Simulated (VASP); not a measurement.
# BaSn5: structure and properties in VASP

How well does PBEsol reproduce what experiment finds for BaSn5? The cell is relaxed first, and properties follow on it. The steps: full relaxation (PBEsol), second relaxation, single point with fields (PBEsol), bands along the symmetry lines (PBEsol), total and projected DOS (PBEsol), zone-centre phonons (PBEsol), bands along the symmetry lines (PBEsol + SOC) and total energy, forces and stress (PBEsol), changed input. The start is a computed cell from the Materials Project.

Calculated with VASP 6.6.1; PBEsol; plane waves and PAW (Ba_sv, Sn_d), in the first sound run; inputs show where later runs differ.

The experiments to compare with:

For BaSn5, hexagonal, AlB2-derived variant (ground flux-grown single crystals, protected from air, 300 K), “Physical properties of single crystalline BaSn5” (2012, arxiv:1201.5861) gives, by powder x-ray diffraction with Si internal standard: lattice constant a 5.368 ± 0.004 Å [room-temperature value; powder contains residual Sn flux]; lattice constant c 7.097 ± 0.004 Å [room-temperature value; powder contains residual Sn flux].

Report form: the programs' logs are mostly left out.

## 1. The starting structure

Before any relaxation, the start is as follows. Symmetry: P6/mmm, No. 191, hexagonal system. Conventional cell: a = 5.387 Å, b = 5.387 Å, c = 7.313 Å, α = 90.00°, β = 90.00°, γ = 120.00°. Nearest to Ba lie 14 Sn at 3.66 to 3.79 Å. Nearest to Sn lie 7 Sn at 2.98 to 3.45 Å and 3 Ba at 3.79 Å. Nearest to Sn lie 12 Sn at 3.45 Å and 2 Ba at 3.66 Å. Farther neighbours are not listed.

## 2. Full relaxation (PBEsol)

The start need not lie at this functional's minimum. ISIF = 3 frees volume, shape and positions, and EDIFFG sets the threshold on forces and stress at which the search stops. PBEsol restores the gradient expansion of exchange and is tuned for the cells of solids.

INCAR

```
SYSTEM = BaSn5
PREC = Accurate
ENCUT = 400
EDIFF = 1E-06
NELM = 100
ISMEAR = 1
SIGMA = 0.2
LREAL = .FALSE.
ALGO = Normal
GGA = PS
NBANDS = 49
LORBIT = 11
LWAVE = .FALSE.
LCHARG = .FALSE.
KPAR = 4
IBRION = 2
NSW = 60
ISIF = 3
EDIFFG = -0.01
```

POSCAR

```
BaSn5
1.0
    5.3873463238      0.0000000000      0.0000000000
   -2.6936731619      4.6655787754      0.0000000000
    0.0000000000      0.0000000000      7.3130572600
Ba Sn
1 5
Direct
    0.0000000000      0.0000000000      0.5000000000
    0.6666666700      0.3333333300      0.7959949600
    0.0000000000      0.0000000000      0.0000000000
    0.6666666700      0.3333333300      0.2040050400
    0.3333333300      0.6666666700      0.2040050400
    0.3333333300      0.6666666700      0.7959949600
```

KPOINTS

```
Automatic mesh
0
Gamma
6 6 4
0 0 0
```

PAW data sets: Ba_sv and Sn_d (PBE family, release 64).

Started as:

```sh
> mpirun -np 4 vasp_std
```

Wall time 87 s (4 MPI ranks of Intel Xeon 6975P-C (Granite Rapids), shared host); peak memory 1.2 GiB; 5.7 min of CPU time.

The k-mesh is coarse for a metal. Harder data sets than Ba_sv exist (the GW ones), and pressures, volumes and forces can shift noticeably with them. The PAW data sets were made with PBE, which is usual practice but a small mismatch for other functionals. The run keeps the 24 symmetry operations of its start, so it cannot find a distortion of lower symmetry.

The steps of the relaxation:

```tsv
step	energy less that of the first step (eV)	largest force (eV/Å)	pressure (GPa)	volume (Å³)
1	0.0000	0.1030	-1.64	183.81
2	-0.0480	0.1580	0.44	175.60
3	-0.0492	0.1166	0.13	176.69
4	-0.0540	0.1122	0.00	176.82
5	-0.0555	0.1082	-0.11	176.94
6	-0.0585	0.0445	-0.08	176.44
7	-0.0593	0.0034	-0.05	176.04
8	-0.0593	0.0059	-0.05	176.02
9	-0.0593	0.0015	0.03	175.69
```

```tsv
conventional cell, symmetrised	before	after	change
a (Å)	5.387	5.361	-0.5 %
b (Å)	5.387	5.361	-0.5 %
c (Å)	7.313	7.060	-3.5 %
volume (Å³/atom)	30.64	29.28	-4.4 %
```

The atoms that moved most (Å, as changes of fractional coordinates times the final cell):

```tsv
atom	dx	dy	dz	length
Sn2	0.000	0.000	-0.023	0.023
Sn4	0.000	0.000	0.023	0.023
Sn5	0.000	0.000	0.023	0.023
Sn6	0.000	0.000	-0.023	0.023
```

The relaxed structure:

```xyz
6
Lattice="5.3605 0.0000 0.0000 -2.6803 4.6424 0.0000 0.0000 0.0000 7.0600" Properties=species:S:1:pos:R:3 pbc="T T T"
Ba    0.0000    0.0000    3.5300
Sn    2.6803    1.5475    5.5965
Sn    0.0000    0.0000    0.0000
Sn    2.6803    1.5475    1.4634
Sn    0.0000    3.0949    1.4634
Sn    0.0000    3.0949    5.5965
```

This step gave:

```
electrons                       : 80
bands                           : 49
irreducible k-points            : 21
symmetry operations             : 24
free energy (TOTEN)             : -25.51 eV
energy at zero smearing         : -25.51 eV
Fermi energy                    : 6.763 eV
pressure                        : 0.03203 GPa
metallic                        : yes
SCF cycles over all ionic steps : 68
```

It ends with a largest force of 0.001 eV/Å and a pressure of 0.03 GPa.

## 3. Second relaxation

The basis stayed that of the start cell while the cell moved. A rerun from the cell reached resets it; the error of the finite cutoff stays.

INCAR is that of step 2.

POSCAR

```
BaSn5
1.0
    5.3605426925      0.0000000000      0.0000000000
   -2.6802713462      4.6423661498      0.0000000000
    0.0000000000      0.0000000000      7.0599837951
Ba Sn
1 5
Direct
    0.0000000000      0.0000000000      0.5000000000
    0.6666666700      0.3333333300      0.7927131613
    0.0000000000      0.0000000000      0.0000000000
    0.6666666700      0.3333333300      0.2072868387
    0.3333333300      0.6666666700      0.2072868387
    0.3333333300      0.6666666700      0.7927131613
```

KPOINTS is that of step 2.

Started as:

```sh
> mpirun -np 4 vasp_std
```

Run time: 15 s. Hardware: 4 MPI ranks; peak memory 1.1 GiB.

Little changed from the start: no atom moved by 0.005 Å and no cell edge by 0.1 %.

Numbers from this step:

```
energy at zero smearing         : -25.50 eV
Fermi energy                    : 6.762 eV
pressure                        : -5.11e-4 GPa
SCF cycles over all ionic steps : 12
```

It ends with a largest force of 0.002 eV/Å and a pressure of 0.00 GPa. The volume moved by under 0.01 %: the run met its threshold at the first step.

## 4. Single point with fields (PBEsol)

A single point on the relaxed cell gives a clean self-consistent state, with density, ELF and potential written out.

INCAR: that of step 3 with these lines changed.

```diff
@@ -13,7 +13,5 @@
 LWAVE = .FALSE.
-LCHARG = .FALSE.
-KPAR = 4
-IBRION = 2
-NSW = 60
-ISIF = 3
-EDIFFG = -0.01
+LCHARG = .TRUE.
+ISIF = 2
+LELF = .TRUE.
+LVHAR = .TRUE.
```

POSCAR is that of step 3.

KPOINTS is that of step 3.

Started as:

```sh
> mpirun -np 4 vasp_std
```

It took 15 s on 4 MPI ranks; peak memory 0.67 GiB.

Numbers from this step:

- SCF cycles: 12
- bands: 52
- pressure: -6.96e-4 GPa

Valence electrons inside each PAW sphere by angular momentum. Sphere charges, by row:

```tsv
atom	s (e)	p (e)	d (e)	tot (e)
Ba1	2.001	5.563	0.38	7.944
Sn2	1.231	1.043	9.974	12.25
Sn3	1.295	0.927	9.968	12.19
Sn4	1.231	1.043	9.974	12.25
Sn5	1.231	1.043	9.974	12.25
Sn6	1.231	1.043	9.974	12.25
```

ELF in the ac plane at fractional y = 0.000, with atoms of Ba and Sn within 0.2 Å of it. It is the smooth field of the valence electrons, not physical close to the nuclei.

Ten even steps from '_' (0.05) to '@' (0.87), each cell a mean:
```
....==--::............--==--..
--====--::..::::::..::--====--
++====--::::--------::--====++
====--::::--========--::--====
........::--==++++==--::......
--::..__..--==++++==::____..::
%%%%++..__::--====--..__::**%%
@@@@@@==____..::::..__..##@@@@
**@@@@##..____________==@@@@%%
++%%@@%%..____________==@@@@##
%%@@@@**..__......____--%%@@@@
@@@@##::__..::----::____==%%@@
**==::____::======--..__..--++
....____::--==++++==--..____..
----::::::--==++====--::::----
++====--::----====--::::====++
======--::::::::::::::--======
..--==--::............--====::
--..==--::..______....--==::..
```
Columns run along a (5.4 Å), rows up along c (7.1 Å). Atoms in or near the plane, at fractional coordinates: Ba at (0.00, 0.50), Sn at (0.00, 0.00).

Valence density in the ac plane at fractional y = 0.000, with atoms of Ba and Sn within 0.2 Å of it. It is the smooth field of the valence electrons, not physical close to the nuclei.

Values in e/Å³, 19 rows by 15 columns, each cell a mean:
```
 9  5  1  0  0  0  0  0  0  0  0  0  1  2  7
 3  2  1  0  0  0  0  0  0  0  0  0  0  1  2
 1  0  0  0  0  0  0  0  0  0  0  0  0  0  0
 0  0  0  0  0  0  0  0  0  0  0  0  0  0  0
 0  0  0  0  0  0  0  0  0  0  0  0  0  0  0
 0  0  0  0  0  0  0  0  0  0  0  0  0  0  0
 1  1  0  0  0  0  0  0  0  0  0  0  0  0  1
 1  1  1  0  0  0  0  0  0  0  0  0  0  1  1
 1  1  1  0  0  0  0  0  0  0  0  0  1  1  1
 0  1  1  0  0  0  0  0  0  0  0  0  1  1  1
 1  1  1  0  0  0  0  0  0  0  0  0  1  1  1
 1  1  0  0  0  0  0  0  0  0  0  0  0  1  1
 0  0  0  0  0  0  0  0  0  0  0  0  0  0  0
 0  0  0  0  0  0  0  0  0  0  0  0  0  0  0
 0  0  0  0  0  0  0  0  0  0  0  0  0  0  0
 0  0  0  0  0  0  0  0  0  0  0  0  0  0  0
 1  1  0  0  0  0  0  0  0  0  0  0  0  0  1
 6  3  1  0  0  0  0  0  0  0  0  0  0  2  5
11  6  2  0  0  0  0  0  0  0  0  0  1  3  9
```
Columns run along a (5.4 Å), rows up along c (7.1 Å). Atoms in or near the plane, at fractional coordinates: Ba at (0.00, 0.50), Sn at (0.00, 0.00).

Electrostatic potential energy in the ac plane at fractional y = 0.000, with atoms of Ba and Sn within 0.2 Å of it. With pseudopotentials it is smooth inside the atoms' cores, unlike the true potential.

Ten even steps from '0' (-68 eV) to '9' (3 eV), each cell a mean:
```
004899999999720
137999999999852
789999999999987
999999999999999
999999999999999
999999999999999
788999999999988
677899999999876
567899999998865
457899999998765
667899999999876
778999999999887
889999999999988
999999999999999
999999999999999
899999999999999
468999999999975
015999999999830
003899999999610
```
Columns run along a (5.4 Å; values clipped at the 3rd and 97th percentile), rows up along c (7.1 Å). Atoms in or near the plane, at fractional coordinates: Ba at (0.00, 0.50), Sn at (0.00, 0.00).

In this run the pressure is 0.00 GPa, small enough to go on.

## 5. Bands along the symmetry lines (PBEsol)

The mesh alone shows little of the dispersion and can miss band extrema, so KPOINTS_OPT adds a path through the symmetry points after the self-consistent cycle.

INCAR

```
SYSTEM = BaSn5
PREC = Accurate
ENCUT = 400
EDIFF = 1E-06
NELM = 100
ISMEAR = 1
SIGMA = 0.2
LREAL = .FALSE.
ALGO = Normal
GGA = PS
NBANDS = 59
LORBIT = 11
LWAVE = .FALSE.
LCHARG = .FALSE.
KPAR = 4
```

POSCAR is that of step 4.

KPOINTS is that of step 4.

KPOINTS_OPT

```
Line mode
16
Line-mode
Reciprocal
  0.00000000   0.00000000   0.00000000 GAMMA
  0.50000000   0.00000000   0.00000000 M

  0.50000000   0.00000000   0.00000000 M
  0.33333333   0.33333333   0.00000000 K

  0.33333333   0.33333333   0.00000000 K
  0.00000000   0.00000000   0.00000000 GAMMA

  0.00000000   0.00000000   0.00000000 GAMMA
  0.00000000   0.00000000   0.50000000 A

  0.00000000   0.00000000   0.50000000 A
  0.50000000   0.00000000   0.50000000 L

  0.50000000   0.00000000   0.50000000 L
  0.33333333   0.33333333   0.50000000 H

  0.33333333   0.33333333   0.50000000 H
  0.00000000   0.00000000   0.50000000 A

  0.50000000   0.00000000   0.50000000 L
  0.50000000   0.00000000   0.00000000 M

  0.33333333   0.33333333   0.00000000 K
  0.33333333   0.33333333   0.50000000 H
```

Started as:

```sh
> mpirun -np 4 vasp_std
```

The job ended after 1.8 min (4 MPI ranks; peak memory 1.4 GiB).

Spin-orbit coupling is off here; with elements this heavy it splits and shifts levels by tenths of an eV or more.

This step gave:

```
bands    : 59
pressure : 0.001951 GPa
```

The electronic bands at the labelled points (eV, zero at the Fermi level; # counts the bands kept):

```tsv
point	#8	#9	#10	#11	#12	#13	#14	#15
Γ	-2.71	-1.68	-1.68	-0.73	-0.73	0.13	0.51	0.51
0.47 of the way	-1.55	-1.49	-0.96	-0.81	-0.33	0.98	1.24	2.00
M	-2.20	-2.05	-1.00	0.51	1.93	2.02	2.13	2.92
0.53 of the way	-2.57	-1.94	-0.38	0.17	0.69	2.66	2.89	2.95
K	-2.49	-1.72	-0.39	-0.39	1.70	1.70	2.28	2.66
0.47 of the way	-2.14	-2.14	-1.42	0.10	0.78	1.33	1.51	2.25
Γ	-2.71	-1.68	-1.68	-0.73	-0.73	0.13	0.51	0.51
0.47 of the way	-2.58	-1.83	-1.83	-1.10	-1.10	-0.34	0.82	0.99
A	-1.98	-1.98	-1.61	-1.59	-1.59	-1.47	1.03	1.93
0.53 of the way	-1.74	-1.68	-1.13	-0.24	0.35	0.84	1.23	1.61
L	-1.76	-1.75	-0.28	0.96	1.17	1.49	1.71	2.13
0.47 of the way	-1.61	-0.66	-0.56	0.44	0.81	0.84	1.55	1.69
H	-1.14	-1.14	-0.56	-0.56	0.63	0.63	0.66	2.44
0.47 of the way	-2.26	-1.63	-0.92	0.34	0.36	0.75	1.75	1.83
A	-1.98	-1.98	-1.61	-1.59	-1.59	-1.47	1.03	1.93
jump to L	-1.76	-1.75	-0.28	0.96	1.17	1.49	1.71	2.13
0.47 of the way	-1.89	-1.80	-1.27	0.95	1.67	2.03	2.16	2.25
M	-2.20	-2.05	-1.00	0.51	1.93	2.02	2.13	2.92
jump to K	-2.49	-1.72	-0.39	-0.39	1.70	1.70	2.28	2.66
0.53 of the way	-1.88	-1.41	-0.51	-0.51	1.21	1.58	1.58	2.35
H	-1.14	-1.14	-0.56	-0.56	0.63	0.63	0.66	2.44
```

Of the projections kept (Ba, Sn), the largest for each band there; the rest of the weight can lie on other orbitals:

```tsv
point	#8	#9	#10	#11	#12	#13	#14	#15
Γ	Sn 0.94	Sn 0.98	Sn 0.98	Sn 1.00	Sn 1.00	Sn 1.00	Sn 0.54	Sn 0.54
M	Sn 0.88	Sn 0.87	Sn 0.92	Sn 0.88	Sn 0.99	Sn 0.97	Sn 0.51	Sn 0.51
K	Sn 0.90	Sn 0.95	Sn 0.97	Sn 0.97	Sn 0.72	Sn 0.72	Sn 0.98	Sn 0.57
Γ	Sn 0.94	Sn 0.98	Sn 0.98	Sn 1.00	Sn 1.00	Sn 1.00	Sn 0.54	Sn 0.54
A	Sn 0.91	Sn 0.91	Sn 0.73	Sn 0.86	Sn 0.86	Sn 0.95	Sn 0.81	Sn 1.00
L	Sn 0.94	Sn 0.91	Sn 0.98	Sn 0.93	Sn 0.72	Sn 1.00	Sn 0.92	Sn 0.56
```

There is no gap at this level.

## 6. Total and projected DOS (PBEsol)

A density of states needs more k-points than a total energy; ISMEAR = -5 takes tetrahedra, and LORBIT projects the states on the PAW spheres. The mesh is finer than in the run before.

INCAR: that of step 5 with these lines changed.

```diff
@@ -5,3 +5,3 @@
 NELM = 100
-ISMEAR = 1
+ISMEAR = -5
 SIGMA = 0.2
@@ -15 +15,2 @@
 KPAR = 4
+NEDOS = 2001
```

POSCAR is that of step 5.

KPOINTS

```
Automatic mesh
0
Gamma
9 9 6
0 0 0
```

Started as:

```sh
> mpirun -np 4 vasp_std
```

The job ended after 34 s (4 MPI ranks; peak memory 1.6 GiB).

On this mesh force components of up to 0.13 eV/Å appear, so the relaxed positions are not converged with the sampling. With tetrahedra the forces and stress of a metal are not exact derivatives of the energy.

Numbers from this step:

- irreducible k-points: 48
- free energy (TOTEN): -25.54 eV
- Fermi energy: 6.844 eV
- pressure: -0.04661 GPa
- DOS at the Fermi level: 2.336 states/eV/cell

The density of states has structure finer than the step of the table below, so its rows give means over 0.5 eV, whole bins alone (the curve runs from -12.0 to 3.55 eV). Peaks (eV: height): total -1.71: 6.19, 2.10: 5.00, 2.36: 6.38, 3.21: 5.70; Sn p -2.73: 1.81, -1.71: 2.34, -0.78: 1.67, 2.36: 1.55; Sn s -8.32: 1.15, -7.81: 1.43, -7.22: 2.34, -6.29: 1.78; Ba d -1.71: 0.229, 3.04: 1.16; Sn d -7.22: 0.0482, -1.71: 0.137, -0.78: 0.123, 3.21: 0.325.

States under -12.0 eV and over 3.5 eV are left out. Table of density of states by energy, zero at the Fermi level; means over each step; values in states/eV/cell:

```tsv
energy (eV)	total	Sn p	Sn s	Ba d	Sn d	Ba p	Ba s
-11.5	0	0	0	0	0	0	0
-11.0	0.0313	5.3e-4	0.0166	1.7e-5	1.7e-5	4.3e-4	1.3e-4
-10.5	0.776	0.0207	0.403	3.8e-4	5.6e-4	0.0278	0.00192
-10.0	1.09	0.0443	0.560	9.5e-4	0.00207	0.0359	0.00180
-9.5	1.32	0.0743	0.674	0.00222	0.00396	0.0304	0.00120
-9.0	0.754	0.0497	0.385	0.00161	0.00313	0.0134	3.5e-4
-8.5	1.20	0.0852	0.606	0.00235	0.00807	0.0161	0.00281
-8.0	2.01	0.119	1.06	0.00397	0.0168	0.0364	0.00641
-7.5	2.15	0.123	1.16	0.00738	0.0220	0.0443	0.00381
-7.0	2.60	0.150	1.43	0.0132	0.0310	0.0440	0.00180
-6.5	2.25	0.129	1.29	0.0131	0.0301	0.0205	0.00131
-6.0	2.77	0.163	1.62	0.0183	0.0312	0.0185	0.00224
-5.5	1.49	0.106	0.871	0.00997	0.0132	0.00829	9.3e-4
-5.0	0.606	0.0577	0.334	0.00556	0.00472	0.00286	2.7e-4
-4.5	0.429	0.0412	0.244	0.00387	0.00249	0.00113	8.3e-5
-4.0	1.02	0.312	0.200	0.00958	0.00842	0.00438	0.00236
-3.5	2.68	0.957	0.238	0.0272	0.0274	0.0154	0.0201
-3.0	2.37	0.881	0.125	0.0246	0.0331	0.0306	0.0158
-2.5	3.47	1.29	0.209	0.0648	0.0531	0.0456	0.0162
-2.0	4.05	1.54	0.189	0.125	0.0743	0.0452	0.00768
-1.5	3.22	1.22	0.128	0.131	0.0747	0.0247	0.00389
-1.0	3.46	1.28	0.232	0.132	0.0899	0.0235	0.00859
-0.5	2.83	1.02	0.257	0.102	0.0848	0.0156	0.00654
0.0	2.51	0.899	0.205	0.103	0.0820	0.0100	0.00917
0.5	3.03	1.04	0.258	0.137	0.111	0.0136	0.0153
1.0	3.05	0.976	0.227	0.187	0.133	0.0135	0.0223
1.5	3.49	1.03	0.239	0.297	0.162	0.0200	0.0282
2.0	4.63	1.27	0.327	0.537	0.205	0.0285	0.0357
2.5	5.39	1.28	0.293	0.956	0.235	0.0335	0.0293
3.0	5.14	1.13	0.153	1.07	0.275	0.0282	0.0313
```

Force by atom:

```tsv
atom	x (eV/Å)	y (eV/Å)	z (eV/Å)	size
Ba1	0.000	0.000	0.000	0.000
Sn2	0.000	0.000	-0.131	0.131
Sn3	0.000	0.000	0.000	0.000
Sn4	0.000	0.000	0.131	0.131
Sn5	0.000	0.000	0.131	0.131
Sn6	0.000	0.000	-0.131	0.131
```

The finer mesh and the other smearing move the Fermi level by +0.08 eV from the 6×6×4 run, one measure of the sampling error in the zero of the bands above. Of the states within 0.3 eV of the Fermi level, the largest shares in the PAW spheres are Sn p 36 % and Sn s 8 %. The rest lies in smaller channels or between the spheres.

## 7. Zone-centre phonons (PBEsol)

Zone-centre modes test whether the atoms sit at a minimum within this cell. IBRION = 8 takes the force constants from linear response, which needs tightly converged orbitals.

INCAR

```
SYSTEM = BaSn5
PREC = Accurate
ENCUT = 400
EDIFF = 1E-08
NELM = 100
ISMEAR = 1
SIGMA = 0.2
LREAL = .FALSE.
ALGO = Normal
GGA = PS
NBANDS = 49
LORBIT = 11
LWAVE = .FALSE.
LCHARG = .FALSE.
KPAR = 4
IBRION = 8
ISIF = 2
```

POSCAR is that of step 6.

KPOINTS

```
Automatic mesh
0
Gamma
7 7 5
0 0 0
```

Started as:

```sh
> mpirun -np 4 vasp_std
```

The job ended after 7.9 min (4 MPI ranks; peak memory 5.2 GiB; 31 min of CPU time).

Energies printed during the response cycles are not total energies of the cell.

Numbers from this step:

- bands: 49
- irreducible k-points: 24
- pressure of the cell: 0.03590 GPa
- largest force of the cell: 0.2711 eV/Å
- Fermi energy: 6.864 eV

The modes at Γ (shares of kinetic energy by element, %):

```tsv
mode	frequency (cm⁻¹)	symmetry	Ba %	Sn %
1	-0.6	acoustic	18	82
2	-0.6	acoustic	18	82
3	-0.2	acoustic	19	81
4	42.6	Bg	0	100
5	51.1	E1g	0	100
6	51.1	E1g	0	100
7	61.1	E1u	63	37
8	61.1	E1u	63	37
9	79.9	A2u	21	79
10	86.4	E1u	19	81
11	86.4	E1u	19	81
12	111.0	E2u	0	100
13	111.0	E2u	0	100
14	125.1	Bu	0	100
15	127.1	A2u	61	39
16	129.6	E2g	0	100
17	129.6	E2g	0	100
18	145.6	A1g	0	100
```

Displacements in mode 4 (42.6 cm⁻¹), the largest set to 1:
```
Ba1  0.00  0.00  0.00
Sn2  0.00  0.00 -1.00
Sn3  0.00  0.00  0.00
Sn4  0.00  0.00 -1.00
Sn5  0.00  0.00  1.00
Sn6  0.00  0.00  1.00
```

Displacements in mode 6 (51.1 cm⁻¹), the largest set to 1:
```
Ba1  0.00  0.00  0.00
Sn2 -0.63 -1.00  0.00
Sn3  0.00  0.00  0.00
Sn4  0.63  1.00  0.00
Sn5  0.63  1.00  0.00
Sn6 -0.63 -1.00  0.00
```

The three acoustic modes lie within 0.6 cm⁻¹ of zero, and all others are real. By the characters of their eigenvectors the optical modes sort into (cm⁻¹) Raman active: E1g 51, E2g 130, A1g 146; infrared active: E1u 61, A2u 80, E1u 86, A2u 127; silent: Bg 43, E2u 111, Bu 125. B labels carry no number here, since it depends on the setting of the axes. With a centre of inversion no mode is active in both.

[end of part 1 of 2]

[Lines on the potential files, build, host, timing and source positions are cut from VASP's logs without a mark.]

[Logs are printed without paths, hosts, clocks, repeated set-up lines and the standing remarks that a program may print on its own settings, such as how far it seeks lower states.]

[Hosts, paths, dates, database ids (printed as entryN), source tags and the programs' standing remarks are cut or masked in the printed files.]

[A measured line is paired with the nearest computed mode of its activity, which favours agreement.]

[In band tables of VASP the shares of atoms and orbitals are scaled to a sum of 1 inside the atoms' spheres.]
